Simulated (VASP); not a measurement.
**Ca3Zn8P8 (a cell with a defect): single point with PBE**

The system is Ca3Zn8P8 (a cell with a defect).

```
Zn P Ca
1.0
     4.06962    7.04878    0.00000
    -4.06962    7.04878    0.00000
     0.00000    0.00000    6.88952
Zn P Ca
8 8 3
Direct
  0.14896 0.16503 0.62585
  0.34245 0.33252 0.37104
  0.14521 0.68789 0.62561
  0.34614 0.82372 0.35522
  0.65673 0.17540 0.62981
  0.85396 0.33350 0.37524
  0.65304 0.67028 0.64564
  0.85021 0.81440 0.37501
  0.18532 0.16183 0.24786
  0.29024 0.35900 0.70494
  0.17849 0.65659 0.25288
  0.31943 0.84020 0.71876
  0.70894 0.14964 0.29591
  0.82069 0.33549 0.74799
  0.67975 0.66003 0.28210
  0.81385 0.84758 0.75302
  0.02076 0.98917 0.00123
  0.97844 0.51032 0.99963
  0.49955 0.15936 0.00045
```

| Property | Result |
| --- | --- |
| Program | VASP 6.6.1 |
| Task | single point |
| Functional | PBE |
| Potentials or basis | VASP PAW PBE potentials, release 64 (Zn, P, Ca_sv) |
| Cutoff | 520 eV |
| k mesh | 2 × 2 × 2 |
| Occupations | fermi-dirac, width 0.1 eV |
| Spin | no spin polarisation |
| Dipole correction | no |
| Further INCAR settings | LREAL = Auto; ALGO = Fast; EDIFF = 1e-06; NBANDS = 98 |

```yaml
Pressure: 0.2 GPa
Largest_force: 1.350 eV/Å
Band_gap_on_the_k_mesh: none (metal or under the smearing width)
```

Forces on the atoms (eV/Å):
```
Zn  -0.014  0.117  0.008
Zn  -0.046  0.119 -0.068
Zn  -0.027  0.030  0.010
Zn  -0.015  0.016  0.005
Zn  -0.080  0.098  0.070
Zn  -0.014  0.039 -0.009
Zn  -0.007  0.021 -0.005
Zn  -0.093  0.071 -0.009
P   -0.001  0.028 -0.018
P    0.067  0.175  0.122
P   -0.126  0.053  0.043
P   -0.002  0.077  0.040
P   -0.184  0.031 -0.124
P    0.016  0.136 -0.042
P   -0.066  0.040 -0.039
P   -0.024  0.016  0.018
Ca  -0.051  0.039 -0.001
Ca  -0.009  0.064  0.000
Ca   0.676 -1.168 -0.002
```

Stress tensor (GPa, compression positive):
```
-1.53  0.09  1.42
 0.09 -1.63  0.82
 1.42  0.82  3.64
```

Levels at points of the mesh, in eV from the Fermi level:
| k point | band 82 | band 83 | band 84 | band 85 | band 86 | band 87 |
| --- | --- | --- | --- | --- | --- | --- |
| (0.00, 0.00, 0.00) | 0.31 | 0.51 | 0.56 | 1.49 | 1.62 | 1.66 |
| (0.50, 0.00, 0.00) | -0.22 | 0.09 | 0.12 | 1.96 | 2.47 | 2.87 |
| (0.50, 0.50, 0.00) | -0.28 | -0.16 | -0.02 | 2.22 | 2.35 | 2.73 |
| (0.00, 0.50, 0.00) | -0.28 | -0.16 | -0.02 | 2.22 | 2.35 | 2.73 |
| (0.00, 0.00, 0.50) | -0.28 | 0.05 | 0.12 | 1.36 | 1.98 | 2.14 |
| (0.50, 0.00, 0.50) | -0.40 | -0.30 | -0.25 | 2.09 | 2.26 | 2.37 |
| (0.50, 0.50, 0.50) | -0.44 | -0.38 | -0.21 | 1.94 | 2.45 | 2.60 |
| (0.00, 0.50, 0.50) | -0.44 | -0.38 | -0.21 | 1.94 | 2.45 | 2.60 |

Run time: 18 min on 1 thread of Intel(R) Xeon(R) Platinum 8559C (Emerald Rapids), on a shared host, peak memory 0.6 GiB.

Caveat: the k mesh is coarse (spacing up to 0.46 Å⁻¹), so the values aren't converged.
